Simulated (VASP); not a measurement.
# CaGa2 (P6_3/mmc) in VASP: notebook, part 4 of 4

VASP 6.6.1. Earlier steps stand in the parts before.

### 6 Single point, r2SCAN+D3(BJ)

This run uses another cell than the first one, of 22.53 Å³/atom.

Contents of POSCAR:

```
CaGa2
1.0
    4.5446089040      0.0000000000      0.0000000000
   -2.2723044520      3.9357469988      0.0000000000
    0.0000000000      0.0000000000      7.5561701278
Ca Ga
2 4
Direct
    0.0000000000      0.0000000000      0.2500000000
    0.0000000000      0.0000000000      0.7500000000
    0.3333333333      0.6666666667      0.0425260000
    0.6666666667      0.3333333333      0.5425260000
    0.6666666667      0.3333333333      0.9574740000
    0.3333333333      0.6666666667      0.4574740000
```

Contents of INCAR.step1:

```
PREC = Accurate ; ENCUT = 520
ISMEAR = 1 ; SIGMA = 0.1
LREAL = F ; LASPH = T
NELM = 60 ; NBANDS = 45
GGA = PE ; ALGO = Normal
EDIFF = 1E-4 ; LWAVE = T
LCHARG = F
```

Contents of INCAR.step2:

```
PREC = Accurate ; ENCUT = 520
EDIFF = 1E-6 ; ISMEAR = 1
SIGMA = 0.1 ; LREAL = F
LASPH = T ; NELM = 60
ALGO = Normal ; ISIF = 2
LWAVE = F ; LCHARG = T
METAGGA = R2SCAN ; LMIXTAU = T
IVDW = 12 ; VDW_S6 = 1.0
VDW_S8 = 0.78981345 ; VDW_A1 = 0.49484001
VDW_A2 = 5.73083694 ; LELF = T
LVHAR = T ; NBANDS = 45
ISTART = 1
```

Contents of KPOINTS:

```
Automatic mesh
0
Gamma
  6 6 3
```

Potentials or basis: VASP PAW PBE potentials, release 64 (Ca_sv, Ga_d).

On the command line:

```bash
$ cat potpaw_PBE.64/Ca_sv/POTCAR potpaw_PBE.64/Ga_d/POTCAR > POTCAR
$ cp INCAR.step1 INCAR
$ mpirun -np 1 vasp_std > vasp.out
$ cp INCAR.step2 INCAR
$ mpirun -np 1 vasp_std > vasp.out
```

OUTCAR:

```text
PREC = Accurate
   ENCUT = 520
   EDIFF = 1E-6
   ISMEAR = 1
   LREAL = F
   LASPH = T
   NELM = 60
   ISIF = 2
   METAGGA = R2SCAN
   IVDW = 12
   ISTART = 1
 IVDW          = 12

 ion  position               nearest neighbor table
   1  0.000  0.000  0.250-
   2  0.000  0.000  0.750-
   3  0.333  0.667  0.043-   5 2.70   5 2.70   5 2.70
   4  0.667  0.333  0.543-   6 2.70   6 2.70   6 2.70
   5  0.667  0.333  0.957-   3 2.70   3 2.70   3 2.70
   6  0.333  0.667  0.457-   4 2.70   4 2.70   4 2.70

  LATTYP: Found a hexagonal cell.
 ALAT       =     4.5446089040
 C/A-ratio  =     1.6626667525

  Lattice vectors:

 A1 = (   4.5446089040,   0.0000000000,   0.0000000000)
 A2 = (  -2.2723044520,   3.9357469988,   0.0000000000)
 A3 = (   0.0000000000,   0.0000000000,   7.5561701278)

Analysis of symmetry for initial positions (statically):
=====================================================================
 Subroutine PRICEL returns:
 Original cell was already a primitive cell.

 Routine SETGRP: Setting up the symmetry group for a
 hexagonal supercell.

 Subroutine GETGRP returns: Found 24 space group operations
 (whereof 12 operations were pure point group operations)
 out of a pool of 24 trial point group operations.

The static configuration has the point symmetry D_3d.
 The point group associated with its full space group is D_6h.

Analysis of symmetry for dynamics (positions and initial velocities):
=====================================================================
 Subroutine PRICEL returns:
 Original cell was already a primitive cell.

 Routine SETGRP: Setting up the symmetry group for a
 hexagonal supercell.

 Subroutine GETGRP returns: Found 24 space group operations
 (whereof 12 operations were pure point group operations)
 out of a pool of 24 trial point group operations.
[... 118 lines left out ...]
     AMIX     =   0.40;   BMIX     =  1.00
     AMIX_MAG =   1.60;   BMIX_MAG =  1.00
  volume/ion in A,a.u.               =      22.53       152.01
  Fermi-wavevector in a.u.,A,eV,Ry     =   1.327121  2.507895 23.963263  1.761250
  Thomas-Fermi vector in A             =   2.456457
   LORBIT       =      0    0 simple, 1 ext, 2 COOP (PROOUT), +10 PAW based schemes
   METAGGA = R2SCAN    functional components
   LHFCALC =     F    Hartree Fock is set to
   AEXX    =    0.0000 exact exchange contribution
   IVDW    =    12    specifies the selected vdW correction
   LEPSILON=     F    determine dielectric tensor
   LRPA    =     F    only Hartree local field effects (RPA)
 non-spin polarized calculation
 Methfessel and Paxton  Order N= 1 SIGMA  =   0.10
  energy-cutoff  :      520.00
  volume of cell :      135.15
 maximum number of plane-waves:      3695
 NGX is ok and might be reduce to    36
   NGX = 17   NGY = 17   NGZ = 29

 number of electron      71.9999986 magnetization

 Free energy of the ion-electron system (eV)
  ---------------------------------------------------
  ext. energy  EPLUGINS =         0.00000000
  ---------------------------------------------------
  free energy    TOTEN  =       -63.29119580 eV

  energy without entropy =      -63.29139852  energy(sigma->0) =      -63.29126337

 E-fermi :   4.4583     XC(G=0): -10.7887

 val. band max:        4.4213084852   @ k =   0.0000   0.0000   0.0000
 cond. band min:       4.6524851035   @ k =   0.3333  -0.0000   0.3333
 fundamental gap:      0.2311766183
 Fermi energy:         4.4582984909

 k-point     1 :       0.0000    0.0000    0.0000
  band No.  band energies     occupation
      1     -38.5630      2.00000
      2     -38.5552      2.00000
      3     -18.8218      2.00000
      4     -18.7099      2.00000
      5     -18.7098      2.00000
      6     -18.6977      2.00000
[... 661 lines left out ...]
     44       8.5414      0.00000
     45       9.1035      0.00000

------------------------ aborting loop because EDIFF is reached ----------------------------------------

 Edisp (eV)   -0.87117

 E8    (eV) :    -0.3376

  FORCE on cell =-STRESS in cart. coord.  units (eV):
  Direction    XX          YY          ZZ          XY          YZ          ZX
  --------------------------------------------------------------------------------------
  -------------------------------------------------------------------------------------
  Total      -4.00908    -4.00908    -3.15383     0.00000    -0.00000     0.00000
  in kB     -47.52579   -47.52580   -37.38729     0.00000    -0.00000     0.00000
  external pressure =      -44.15 kB  Pullay stress =        0.00 kB

 VOLUME and BASIS-vectors are now :
 -----------------------------------------------------------------------------
  energy-cutoff  :      520.00
  volume of cell :      135.15
      direct lattice vectors                 reciprocal lattice vectors
     4.544608904  0.000000000  0.000000000     0.220040937  0.127040686  0.000000000
    -2.272304452  3.935746999  0.000000000     0.000000000  0.254081373  0.000000000
     0.000000000  0.000000000  7.556170128     0.000000000  0.000000000  0.132342176

 POSITION                                       TOTAL-FORCE (eV/Angst)
 -----------------------------------------------------------------------------------
      0.00000      0.00000      1.88904         0.000000     -0.000000     -0.000000
      0.00000      0.00000      5.66713        -0.000000      0.000000     -0.000000
     -0.00000      2.62383      0.32133         0.000000     -0.000000      0.045977
      2.27230      1.31192      4.09942        -0.000000     -0.000000      0.045977
      2.27230      1.31192      7.23484        -0.000000      0.000000     -0.045977
     -0.00000      2.62383      3.45675         0.000000     -0.000000     -0.045977
 -----------------------------------------------------------------------------------
    total drift:                                0.000000     -0.000000      0.000000

  FREE ENERGIE OF THE ION-ELECTRON SYSTEM (eV)
  ---------------------------------------------------
  free  energy   TOTEN  =       -64.1623667513 eV

  energy  without entropy=      -64.1625694743  energy(sigma->0) =      -64.16243433
```

OUTCAR.step1:

```text
PREC = Accurate
   ENCUT = 520
   ISMEAR = 1
   LREAL = F
[... 899 lines left out ...]
     -0.00000      2.62383      0.32133        -0.000000      0.000000      0.029133
      2.27230      1.31192      4.09942         0.000000      0.000000      0.029133
      2.27230      1.31192      7.23484        -0.000000      0.000000     -0.029133
     -0.00000      2.62383      3.45675         0.000000      0.000000     -0.029133
 -----------------------------------------------------------------------------------
    total drift:                                0.000000     -0.000000      0.000000

  FREE ENERGIE OF THE ION-ELECTRON SYSTEM (eV)
  ---------------------------------------------------
  free  energy   TOTEN  =       -18.5394624010 eV

  energy  without entropy=      -18.5381552902  energy(sigma->0) =      -18.53902670
```

OSZICAR.step1:

```text
N       E                     dE             d eps       ncg     rms          rms(c)
DAV:   1     0.740495475764E+03    0.74050E+03   -0.34561E+04  1303   0.256E+03
DAV:   2     0.819499304141E+02   -0.65855E+03   -0.64089E+03  1300   0.654E+02
DAV:   3    -0.101959585656E+02   -0.92146E+02   -0.90902E+02  1444   0.192E+02
DAV:   4    -0.181993397543E+02   -0.80034E+01   -0.79235E+01  1952   0.450E+01
DAV:   5    -0.187455924421E+02   -0.54625E+00   -0.54358E+00  1926   0.883E+00    0.559E+00
DAV:   6    -0.185786318716E+02    0.16696E+00   -0.68029E-01  1958   0.687E+00    0.305E+00
DAV:   7    -0.185418072557E+02    0.36825E-01   -0.14436E-01  1678   0.280E+00    0.615E-01
DAV:   8    -0.185389795762E+02    0.28277E-02   -0.35287E-02  1799   0.139E+00    0.189E-01
DAV:   9    -0.185392815321E+02   -0.30196E-03   -0.31620E-03  1996   0.384E-01    0.783E-02
DAV:  10    -0.185394595521E+02   -0.17802E-03   -0.37137E-04  1205   0.101E-01    0.101E-02
DAV:  11    -0.185394624010E+02   -0.28489E-05   -0.42425E-05   881   0.478E-02
   1 F= -.18539462E+02 E0= -.18539027E+02  d E =-.130711E-02
```

Run time: 11 min. Hardware: 1 thread of Oxide Virtual Turin-like, shared host; peak memory 0.28 GiB.

What came out:

```
Free energy                : -64.1624 eV
Pressure                   : -4.4 GPa
Largest force              : 0.046 eV/Å
Band gap on the k mesh     : zero (bands 36 and 37 overlap by 0.66 eV)
Dispersion energy per atom : -0.145 eV
```

Forces in eV/Å, atoms in the order of the input:
```
Ca   0.000  0.000  0.000
Ca   0.000  0.000  0.000
Ga   0.000  0.000  0.046
Ga   0.000  0.000  0.046
Ga   0.000  0.000 -0.046
Ga   0.000  0.000 -0.046
```

Stress tensor (GPa, compression positive):
```
-4.75  0.00  0.00
 0.00 -4.75  0.00
 0.00  0.00 -3.74
```

Levels at points of the mesh, in eV from the Fermi level:
```
           k point  band 32  band 33  band 34  band 35  band 36  band 37  band 38  band 39  band 40  band 41
(0.00, 0.00, 0.00)    -1.15    -1.15    -0.04     0.48     0.58     0.71     0.71     1.16     1.16     1.88
(0.50, 0.00, 0.00)    -5.02    -2.63    -1.76    -1.70    -1.63    -0.09     1.09     2.18     3.27     3.38
```

Caveat: the cell stands under tension; the PAW data sets were made with another functional, which shifts forces and pressure a little.

### 7 The runs side by side

| cell | gap on the mesh (eV) | pressure (GPa) | largest force (eV/Å) |
| --- | --- | --- | --- |
| a = 4.368, b = 4.368, c = 7.262 Å, angles 90.0, 90.0, 120.0°, 6 atoms | none | 2.0 | 0.05 |
| a = 4.413, b = 4.413, c = 7.338 Å, angles 90.0, 90.0, 120.0°, 6 atoms | none | -0.1 | 0.06 |
| a = 4.458, b = 4.458, c = 7.412 Å, angles 90.0, 90.0, 120.0°, 6 atoms | none | -1.7 | 0.06 |
| a = 4.502, b = 4.502, c = 7.485 Å, angles 90.0, 90.0, 120.0°, 6 atoms | none | -3.2 | 0.07 |
| a = 4.545, b = 4.545, c = 7.556 Å, angles 90.0, 90.0, 120.0°, 6 atoms | none | -4.4 | 0.05 |

Alike in all rows: task single point; level r2SCAN+D3(BJ); potentials or basis VASP PAW PBE potentials, release 64 (Ca_sv, Ga_d); no spin polarisation; k mesh 6 × 6 × 3; cutoff (eV) 520; smearing methfessel-paxton 0.1 eV.

Caveats: the PAW data sets were made with another functional, which shifts forces and pressure a little; the cell stands under tension (at least some runs).

Absolute energies hang on the potentials; compare differences alone.
